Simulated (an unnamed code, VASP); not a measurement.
# Ir (Iridium): VASP beside the unnamed code

One calculation is typed for both programs; each brings its own data sets and cutoff. How far apart do they land? The cell is a member of a volume series, scaled by 0.98 from a relaxed one, so a pressure remains.

Method: plane waves, with VASP 6.6.1 beside it; single point at r2SCAN with rVV10, in the unnamed code.

## 1. The structure

It takes space group Fm-3m (No. 225, cubic). The conventional cell has a = 3.819 Å, b = 3.819 Å, c = 3.819 Å, α = 90.00°, β = 90.00°, γ = 90.00°. Nearest to Ir lie 12 Ir at 2.70 Å.

## 2. VASP: single point, r2SCAN with rVV10

A single point gives forces, pressure and levels at one fixed geometry, so differences don't come from the geometry; what else differs is listed under the comparison.

Lines of VASP's logs that name or quote its potential files are left out.

INCAR

```
SYSTEM = Ir
PREC = Accurate
ENCUT = 400
EDIFF = 1E-06
NELM = 100
ISMEAR = 1
SIGMA = 0.2
LREAL = .FALSE.
ALGO = Normal
METAGGA = R2SCAN
LUSE_VDW = .TRUE.
IVDW_NL = 2
BPARAM = 11.95
CPARAM = 0.0093
LASPH = .TRUE.
NBANDS = 10
LORBIT = 11
LWAVE = .FALSE.
LCHARG = .FALSE.
KPAR = 2
ISIF = 2
```

POSCAR

```
Ir
1.0
    0.0000000000      1.9097440876      1.9097440876
    1.9097440876      0.0000000000      1.9097440876
    1.9097440876      1.9097440876      0.0000000000
Ir
1
Direct
    0.0000000000      0.0000000000      0.0000000000
```

KPOINTS

```
Automatic mesh
0
Gamma
12 12 12
0 0 0
```

Potentials, in the order of the species: Ir (PBE family, release 64).

Run with:

```console
$ mpirun -np 2 vasp_std
```

Numbers of over 12 decimals in the logs are rounded to 6 here.

Output:

```text
[banner, memory and clock lines left out]
running    2 mpi-ranks, on    1 nodes
 distrk:  each k-point on    1 cores,    2 groups
 distr:  one band on    1 cores,    1 groups

 POSCAR found type information on POSCAR Ir
 POSCAR found :  1 types and       1 ions
|                                                                             |
|               ----> ADVICE to this user running VASP <----                  |
|                                                                             |
|     You have switched on vdW-DFT.                                           |
|     This routine was written and supplied by Jiri Klimes. We recommend      |
|     that you carefully read and cite the following publications:            |
|       J. Klimes, D.R. Bowler, A. Michelides                                 |
|          J. Phys.: Cond Matt. 22 022201 (2010)                              |
|       J. Klimes, D.R. Bowler, A. Michelides                                 |
|          Phys. Rev. B. 83, 195131 (2011)                                    |
|     and references therein.                                                 |
|                                                                             |

|                                                                             |
|               ----> ADVICE to this user running VASP <----                  |
|                                                                             |
|     You enforced a specific xc type in the INCAR file but a different       |
|     [... a line on the potential file left out ...]
|     I HOPE YOU KNOW WHAT YOU ARE DOING!                                     |
|                                                                             |

 LDA part: xc-table for (None), standard interpolation
 POSCAR, INCAR and KPOINTS ok, starting setup
 FFT: planning ... GRIDC
 FFT: planning ... GRID_SOFT
 FFT: planning ... GRID
 WAVECAR not read
 entering main loop
       N       E                     dE             d eps       ncg     rms          rms(c)
Total rVV10 correction in eV:      0.1445651    12.2708602
Total rVV10 correction in eV:      0.1445651    12.2708602
DAV:   1    -0.541746599461E+01   -0.54175E+01   -0.37583E+03  1488   0.671E+02
DAV:   2    -0.538256588257E+02   -0.48408E+02   -0.45612E+02  1496   0.182E+02
DAV:   3    -0.545578190391E+02   -0.73216E+00   -0.73074E+00  1692   0.267E+01
DAV:   4    -0.545649768313E+02   -0.71578E-02   -0.71569E-02  1668   0.255E+00
DAV:   5    -0.545651234913E+02   -0.14666E-03   -0.14666E-03  1680   0.333E-01    0.166E+01
Total rVV10 correction in eV:      0.1296496    12.2708602
Total rVV10 correction in eV:      0.1296496    12.2708602
DAV:   6    -0.522813078579E+02    0.22838E+01   -0.15419E+00  1622   0.155E+01    0.610E+00
Total rVV10 correction in eV:      0.1236639    12.2708602
Total rVV10 correction in eV:      0.1236639    12.2708602
DAV:   7    -0.522570812252E+02    0.24227E-01   -0.65101E-02  1632   0.307E+00    0.242E+00
Total rVV10 correction in eV:      0.1194810    12.2708602
Total rVV10 correction in eV:      0.1194810    12.2708602
DAV:   8    -0.522538857994E+02    0.31954E-02   -0.17690E-02  1528   0.152E+00    0.117E+00
Total rVV10 correction in eV:      0.1210108    12.2708602
Total rVV10 correction in eV:      0.1210108    12.2708602
DAV:   9    -0.522513324793E+02    0.25533E-02   -0.56955E-03  1618   0.931E-01    0.132E-01
Total rVV10 correction in eV:      0.1210895    12.2708602
Total rVV10 correction in eV:      0.1210895    12.2708602
DAV:  10    -0.522513402777E+02   -0.77984E-05   -0.34121E-05  1560   0.574E-02    0.632E-02
Total rVV10 correction in eV:      0.1211420    12.2708602
Total rVV10 correction in eV:      0.1211420    12.2708602
DAV:  11    -0.522513380236E+02    0.22541E-05   -0.10548E-05  1628   0.279E-02    0.136E-02
Total rVV10 correction in eV:      0.1211669    12.2708602
Total rVV10 correction in eV:      0.1211669    12.2708602
DAV:  12    -0.522513359862E+02    0.20374E-05   -0.13143E-06   836   0.139E-02    0.199E-03
Total rVV10 correction in eV:      0.1211650    12.2708602
Total rVV10 correction in eV:      0.1211650    12.2708602
DAV:  13    -0.522513360382E+02   -0.51967E-07   -0.13278E-07   756   0.526E-03
Total rVV10 correction in eV:      0.1211667    12.2708602
Total rVV10 correction in eV:      0.1211667    12.2708602
Total rVV10 correction in eV:      0.1211651    12.2708602
Total rVV10 correction in eV:      0.1211651    12.2708602
   1 F= -.52251336E+02 E0= -.52251578E+02  d E =0.727340E-03
```

Parts of OUTCAR (step 2):

```text
ion  position               nearest neighbor table
   1  0.000  0.000  0.000-

  LATTYP: Found a face centered cubic cell.
 ALAT       =     3.8194881752

 Subroutine GETGRP returns: Found 48 space group operations
 (whereof 48 operations were pure point group operations)

The static configuration has the point symmetry O_h .

 Found     72 irreducible k-points:

   k-points           NKPTS =     72   k-points in BZ     NKDIM =     72   number of bands    NBANDS=     10

   dimension x,y,z NGX =    18 NGY =   18 NGZ =   18
   dimension x,y,z NGXF=    36 NGYF=   36 NGZF=   36

   ENCUT  =  400.0 eV  29.40 Ry    5.42 a.u.   4.40  4.40  4.40*2*pi/ulx,y,z

   NELECT =       9.0000    total number of electrons

 k-points in reciprocal lattice and weights: Automatic mesh
   0.00000000  0.00000000  0.00000000       0.001
   0.08333333  0.00000000  0.00000000       0.005
   0.16666667  0.00000000  0.00000000       0.005
   0.25000000  0.00000000  0.00000000       0.005
   0.33333333  0.00000000  0.00000000       0.005
   0.41666667  0.00000000  0.00000000       0.005
   0.50000000  0.00000000  0.00000000       0.002
   0.08333333  0.08333333  0.00000000       0.003
   0.16666667  0.08333333  0.00000000       0.014
[...]
-0.33333333  0.50000000  0.16666667       0.007
  -0.25000000  0.50000000  0.25000000       0.003

 average (electrostatic) potential at core
       1 -53.5811

 E-fermi :  10.5007

 k-point     1 :       0.0000    0.0000    0.0000
  band No.  band energies     occupation
    ...
      2       6.3452      2.00000
      3       6.3452      2.00000
      4       6.3452      2.00000
      5       9.1336      2.00000
      6       9.1336      2.00000
      7      25.5000      0.00000
      8      31.4539      0.00000
      9      31.4539      0.00000
     10      31.4539      0.00000

 k-point     2 :       0.0833    0.0000    0.0000
  band No.  band energies     occupation
    ...
      2       6.1732      2.00000
      3       6.4837      2.00000
      4       6.4837      2.00000
      5       9.0479      2.00000
      6       9.0479      2.00000
      7      26.0541      0.00000
      8      29.9864      0.00000
      9      31.9847      0.00000
     10      31.9847      0.00000

 k-point     3 :       0.1667    0.0000    0.0000
  band No.  band energies     occupation
    ...
      2       5.8280      2.00000
      3       6.7600      2.00000
      4       6.7600      2.00000
      5       8.9717      2.00000
      6       8.9717      2.00000
      7      27.2417      0.00000
      8      27.7074      0.00000
      9      33.4641      0.00000
     10      33.4641      0.00000

  Total        0.7129362      0.7129362      0.7129362      0.0000000      0.0000000     -0.0000000
  in kB       81.9984650     81.9984650     81.9984650      0.0000000      0.0000000     -0.0000000
  external PRESSURE =      81.9984650 kB  Pullay stress =       0.0000000 kB

  energy-cutoff  :      400.00
  volume of cell :       13.93
      direct lattice vectors                 reciprocal lattice vectors
     0.000000000  1.909744088  1.909744088    -0.261815184  0.261815184  0.261815184
     1.909744088  0.000000000  1.909744088     0.261815184 -0.261815184  0.261815184
     1.909744088  1.909744088  0.000000000     0.261815184  0.261815184 -0.261815184

 POSITION                                       TOTAL-FORCE (eV/Angst)
 -----------------------------------------------------------------------------------
      0.00000      0.00000      0.00000         0.000000      0.000000      0.000000
 -----------------------------------------------------------------------------------
    total drift:                               -0.000000      0.000000      0.000000

  FREE ENERGIE OF THE ION-ELECTRON SYSTEM (eV)
  ---------------------------------------------------
  free  energy   TOTEN  =       -52.2513360382 eV

  energy  without entropy=      -52.2520633780  energy(sigma->0) =      -52.25157848

 total charge
# of ion       s       p       d       tot
------------------------------------------
    1        0.687   0.767   6.989   8.442

[... 3 further parts left out ...]
```

This run has no spin polarisation. Its electron count is odd, so without a moment it is a metal by construction.

## 3. The unnamed code: single point, r2SCAN with rVV10

The unnamed code runs on its default PAW (the set named soft_2) files.

The same cell, functional, mesh and smearing now go to the unnamed code, which takes its cutoff from its data sets.

input.yaml

```yaml
crystal:
  lattice:
    - [0.0, 1.9097440876, 1.9097440876]
    - [1.9097440876, 0.0, 1.9097440876]
    - [1.9097440876, 1.9097440876, 0.0]
  atoms:
    - { symbol: Ir, position: [0.0, 0.0, 0.0] }
hamiltonian:
  xc: r2scan
  pseudopotentials: { kind: paw }
  dispersion: rvv10
kpoints:
  mp_grid: { grid: [12, 12, 12] }
scf:
  occupations: { method: methfessel_paxton, width: 0.2 }
  n_extra_bands: 4
output:
  forces: true
  stress: true
  eigenvalues: true
```

Run with:

```console
$ dft run input.yaml --threads 2 --pin off --max-ram 4608MiB --backend cpu --events-out ev --progress --plain --runs-dir out
```

Output:

```text
scf.n_extra_bands = 4 over 9 filled bands (N_el = 17.0): the run solves 13 bands
Engine: dft, aarch64-unknown-linux-gnu
Pseudopotentials: kind: paw
Pseudopotential: Ir, paw, valence charge 17, recommended cutoff 500 eV (meta_gga), Ir.paw
Functional definition: r2SCAN+rVV10
  parameter k0 = 0.174
  parameter k1 = 0.065
  parameter a1 = 4.9479
  exchange = r2scan_x(k0 = k0, k1 = k1, a1 = a1)
  correlation = r2scan_c + rvv10(11.95, 0.0093)
Crystal: 1 atoms, lattice volume = 13.930 Å³
Basis set: ecut = 500 eV, 339 PW (Γ), exchange–correlation on 96×96×96 points (64 copies of the dense FFT grid, shifted against one another)
Bands: 13, of which v1, the nominal top of the filled ones, is band 9 counted from 1 (8 counted from 0)
Symmetry: 48 space group operations
Space group: Fm-3m (ITA 225), of the structure as read, at distance tolerance 2.4e-5 Å
k-points: 72 of 1728
Non-local potential: Ir, projectors of the file, l = 0: 3, l = 1: 2, l = 2: 2, l = 3: 1
PAW form: soft (Blöchl's): semilocal exchange-correlation on the pseudo side does not see the compensation charge
rVV10 density: all electrons in the spheres
PAW frozen core: Ir, regenerated for the run's functional (the file was generated under x = pbe(κ = 0.804, μ = 0.219515), c = pbe(β = 0.066725))
PAW one-centre angular grid: Ir, 590 points (default); XC on 160 Gauss nodes
Initial density: superposition of atomic densities (neutral atoms: chi_scale 0, normalization atom), corrected by the library's trained network
Initial wavefunctions: pseudopotential atomic-orbital guess
Functional: x = r2scan, c = r2scan + rvv10(b = 11.95, C = 0.0093); τ floored in thin density (d = 2e-4 eV/Å³)
SCF iter   1: F=—  HF=-11945.848731 eV  |F-HF|=—  |Δ(HF+E_count)|=         —  Δρ=9.83e-3  dr2=4.71e-3  dr2_τ=3.71e-2  ethr=1.77e-3  ⟨swp⟩=5.0  Hψ=4885  notcnv=0
preconditioner: auto → none  [metal: Δε(μ)=0.135 eV  Ē_g=15.136 eV  σ=0.200 eV  W_gap=0.48  n_scr=0 (ndim 8)  ℏωp=29.8 eV  f_vac=0.000  D(μ)=0.61/eV (n_scr^D=0)]
SCF iter   2: F=—  HF=-11945.877378 eV  |F-HF|=—  |Δ(HF+E_count)|=   2.86e-2  S|Δr|=    0.00e0  Δρ=4.78e-3  dr2=7.63e-4  dr2_τ=2.78e-4  ethr=2.77e-5  ⟨swp⟩=2.0  Hψ=1844  notcnv=0
SCF iter   3: F=—  HF=-11945.878004 eV  |F-HF|=—  |Δ(HF+E_count)|=   6.26e-4  S|Δr|=    0.00e0  Δρ=9.14e-4  dr2=2.34e-5  dr2_τ=1.79e-5  ethr=4.49e-6  ⟨swp⟩=2.3  Hψ=1169  notcnv=0
SCF iter   4: F=—  HF=-11945.878038 eV  |F-HF|=—  |Δ(HF+E_count)|=   3.39e-5  S|Δr|=    0.00e0  Δρ=1.04e-4  dr2=4.17e-7  dr2_τ=8.94e-8  ethr=1.37e-7  ⟨swp⟩=2.3  Hψ=1379  notcnv=0
SCF iter   5: F=-11945.878039 eV  HF=-11945.878039 eV  |F-HF|=1.55e-8  |Δ(HF+E_count)|=   9.06e-7  S|Δr|=    0.00e0  Δρ=2.36e-5  dr2=5.34e-8  dr2_τ=9.92e-9  ethr=5.88e-10  ⟨swp⟩=6.4  Hψ=4644  notcnv=0
SCF 1 converged in 5 iterations: F = -11945.878039 eV  dr2 = 5.34e-8
  greatest PAW one-centre occupation: 1.000 electrons in one spin orbital (limit 2), on the Ir atom at site 0 (counted from 0), in its partial waves of l = 0
SCF converged after 5 iterations
Stability not checked: this state was not tested for a lower state beside it, because cold or Methfessel-Paxton smearing, or corrected tetrahedra, fill the levels in a way that the test cannot read (fill_not_monotonic; see scf.lower_state_search)
Free energy (F): -11945.878039 eV
Harris-Foulkes:  -11945.878039 eV  (|F-HF|=1.55e-8)
Internal energy: -11945.878794 eV  (E = F + TS)
E sigma→0 (E₀):  -11945.878227 eV
Entropy (-TS):   0.000756 eV (0.756 meV/atom)
Fermi energy:    26.121597 eV
--- Per-component energies (eV) ---
  E_band       = -93.696359
  E_kinetic    = 624.163900
  E_local      = -1047.610899  (includes V_loc(G=0)·N_el)
  E_nonlocal   = 73.816070
  E_hartree    = 404.412492
  E_xc         = -252.962181
  E_vxc        = -333.950856  (∫ρ·V_xc dr)
  E_paw        = -9249.678507  (= ΣΔE_a)
  E_vpaw       = -239.657903  (= ΣTr[D̂ρ^β])
  E_aug_tail   = -0.000023  (compensation charges beyond the density's cutoff)
  E_vtau       = 20.726851  (kinetic-family band-sum trace: ∫τ·v_τ [+ j·A + Jᵃ·Aᵃ] dr)
  E_ewald      = -2497.702753
  E_core_change = -0.316894  (= ΣΔE_core)
  E_smearing   = 0.000756  (= −TS)
  E_closure    = 0.000000  (closes the sum)
  Σ components = -11945.878039   (vs F -11945.878039, Δ=0.00e0)
--- Forces (eV/Å), atoms counted from 1 ---
  atom   1  Ir    -0.00000000     0.00000000    -0.00000000
  max |Σ_I F_I| component: 2.47e-32 eV/Å
--- Stress (GPa, compression-positive) ---
        3.826634       0.000000       0.000000
       -0.000000       3.826634       0.000000
        0.000000       0.000000       3.826634
  P = ⅓ Tr σ = 3.8266 GPa (38.266 kbar)
--- Band table (eV; the first three rows and the last of 72) ---
  k-point 0: bands = [... 5 lower, 21.9631, 21.9631, 21.9631, 24.7540, 24.7540, 40.2602, 46.1356, 46.1356]
  k-point 1: bands = [... 5 lower, 21.7897, 22.1007, 22.1007, 24.6668, 24.6668, 40.8211, 44.8466, 46.6797]
  k-point 2: bands = [... 5 lower, 21.4439, 22.3758, 22.3758, 24.5874, 24.5874, 42.0318, 42.7968, 48.2157]
  k-point 71: bands = [... 5 lower, 20.8938, 20.8938, 24.1092, 27.7038, 34.8493, 35.6254, 35.6254, 40.1643]
```

Wall time 1.6 s (2 threads of Arm Neoverse V2, shared host); peak memory 0.33 GiB; 2.8 s of CPU time.

The run ends at a pressure of 3.83 GPa.

## 4. Side by side

Known differences besides the PAW data sets themselves: VASP keeps PBE cores, the unnamed code makes them for the functional; the data sets hold 17 valence electrons in the unnamed code (default PAW (the set named soft_2) files) and 9 in VASP; the cutoff is 500 eV in the unnamed code and 400 eV in VASP. Total energies have different zeros and are not compared.

Both answers:

| quantity | unnamed code | VASP | difference |
| --- | --- | --- | --- |
| pressure (GPa) | 3.83 | 8.20 | -4.37 |

The unnamed code's pressure holds a Pulay correction of 0.12 GPa; VASP's holds none.

## 5. Further runs

The difference is large enough to ask for its cause, so further runs change the set-up of one program at a time, as the table lists.

| run | difference in pressure (GPa) |
| --- | --- |
| as above | -4.4 |
| cores kept as stored, as VASP does | -4.4 |
| unnamed code's larger PAW set (cutoff 820 eV) | -4.1 |

Wall times of the further runs, in the table's order: the unnamed code 1.5 s and the unnamed code 4.8 s, on 2 threads of Arm Neoverse V2, shared host.

## 6. Results

* difference in pressure (single point, r2SCAN with rVV10, volume scaled by 0.98): -4.4 GPa

**Reading.** The difference in pressure is -4.4 GPa (single point, r2SCAN with rVV10), beyond the 1 GPa picked in this series as the mark of a large difference. For single point, r2SCAN with rVV10: no further run halves the difference in pressure; only the unnamed code's side was varied. 2 further runs on this material are not shown. Differences of this kind measure data sets and numerical settings, not the functional's error against experiment.

[Lines on the potential files, build, host, timing and source positions are cut from VASP's logs without a mark.]

[Logs are printed without paths, hosts, clocks, repeated set-up lines and the standing remarks that a program may print on its own settings, such as how far it seeks lower states.]

[Hosts, paths, dates, database ids (printed as entryN), source tags and the programs' standing remarks are cut or masked in the printed files.]
